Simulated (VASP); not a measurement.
CeSb, 2 atoms in the cell. The structure is tetragonal, space group P4/mmm (No. 123). The conventional cell has a = 4.072 Å, b = 4.072 Å, c = 3.379 Å, α = 90.00°, β = 90.00°, γ = 90.00°. Around Ce (site symmetry 4/mmm) lie 8 Sb at 3.34 Å and 2 Ce at 3.38 Å. Sb (site symmetry 4/mmm) is surrounded by 8 Ce at 3.34 Å and 2 Sb at 3.38 Å. The cell comes from a database or a generator and needn't be the stable form of this composition.

| Item | Value |
| --- | --- |
| Program | VASP 6.6.1 |
| Task | single point |
| Functional | PBEsol |
| Potentials or basis | VASP PAW PBE potentials, release 64 (Ce, Sb) |
| Cutoff | 900 eV |
| k mesh | 16 × 16 × 19 |
| Occupations | methfessel-paxton, width 0.1 eV |
| Spin | collinear spin, ferromagnetic start |
| Starting moments | [1.0, 0.0] μB |
| Further INCAR settings | ADDGRID = False; ALGO = Normal; EDIFF = 1e-08 |

Potentials or basis: VASP PAW PBE potentials, release 64 (Ce, Sb).

Command:

```sh
$ cat potpaw_PBE.64/Ce/POTCAR potpaw_PBE.64/Sb/POTCAR > POTCAR
$ mpirun -np 1 vasp_std > vasp.out
```

Hardware: 1 thread of Intel(R) Xeon(R) Platinum 8259CL CPU @ 2.50GHz (Skylake/Cascade Lake) (shared host).

**Question.** Estimate the wall time of this run.

**Answer.** It took 28 min on 1 thread of Intel(R) Xeon(R) Platinum 8259CL CPU @ 2.50GHz (Skylake/Cascade Lake), on a shared host, peak memory 1.5 GiB. Counts: scf iterations 19, k points 450.
